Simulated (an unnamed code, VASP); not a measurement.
CsMg3: VASP beside the unnamed code

Contents of INCAR:

```
ALGO = Normal ; EDIFF = 1E-7
ENCUT = 520 ; GGA = PE
ISIF = 2 ; ISMEAR = -1
LASPH = True ; LCHARG = True
LELF = True ; LREAL = False
LVHAR = True ; LWAVE = False
NELM = 60 ; PREC = Accurate
SIGMA = 0.05
```

Contents of KPOINTS:

```
k-points
0
Gamma
  5 5 3
```

Contents of POSCAR:

```
CsMg3
1.0
    3.6775519200      0.0000000000      0.0000000000
    0.0000000000      4.8027418600      0.0000000000
    0.0000000000      0.0000000000      8.4345170000
Cs Mg
1 3
Direct
    0.5000000000      0.0000000000      0.1375930000
    0.5000000000      0.5000000000      0.7490380000
    0.0000000000      0.5000000000      0.4491800000
    0.0000000000      0.0000000000      0.6641890000
```

input.yaml

```yaml
crystal:
  lattice:
    - [3.67755192, 0.0, 0.0]
    - [0.0, 4.80274186, 0.0]
    - [0.0, 0.0, 8.434517]
  atoms:
    - { symbol: Cs, position: [0.5, 0.0, 0.137593] }
    - { symbol: Mg, position: [0.5, 0.5, 0.749038] }
    - { symbol: Mg, position: [0.0, 0.5, 0.44918] }
    - { symbol: Mg, position: [0.0, 0.0, 0.664189] }
hamiltonian:
  xc: pbe
  pseudopotentials: { kind: paw }
kpoints:
  mp_grid: { grid: [5, 5, 3] }
scf:
  occupations: { method: fermi_dirac, width: 0.05 }
output:
  forces: true
  stress: true
  eigenvalues: true
  write_density: true
  write_potential: true
  elf: true
  volumetric_format: npy
```

Change from the starting cell: strain = -0.02.

Alike in both runs: task single point; functional PBE; k mesh 5 × 5 × 3; occupations fermi-dirac, width 0.05 eV; no spin polarisation.

|  | VASP | unnamed code |
| --- | --- | --- |
| version | VASP 6.6.1 | unnamed code |
| potentials or method | VASP PAW PBE potentials, release 64 (Cs_sv, Mg) | unnamed-code PAW |
| plane-wave cutoff (eV) | 520 | 420 |
| valence electrons in the cell | 15 | 39 |

```tsv
	VASP	unnamed code	unnamed code less VASP
gap on the k mesh at the Fermi level (eV)	none	none	-
pressure (GPa)	0.5	0.5	+0.03
largest component of the traceless stress (GPa)	1.01	1.02	+0.008
rms of the force components (eV/Å)	0.046	0.048	+0.0020
```

Atom by atom the forces differ by 0.003 eV/Å (rms over components). A gap of «none» marks a metal or a gap that the smearing closes. The two sets of potentials don't hold the same shells in valence.

Spin-orbit coupling is left out, which matters for the levels of Cs.

Time and hardware:

- unnamed code: 4.4 s of wall time on 2 threads of an Arm Neoverse V2, started by `dft run input.yaml --threads 2 --pin off --max-ram 5632MiB --backend cpu --events-out ev --progress --plain --runs-dir out`.

Each time is that of a single run on a host shared with other jobs, which can slow it. A run may also have computed things that aren't shown. The unnamed code was a development build.
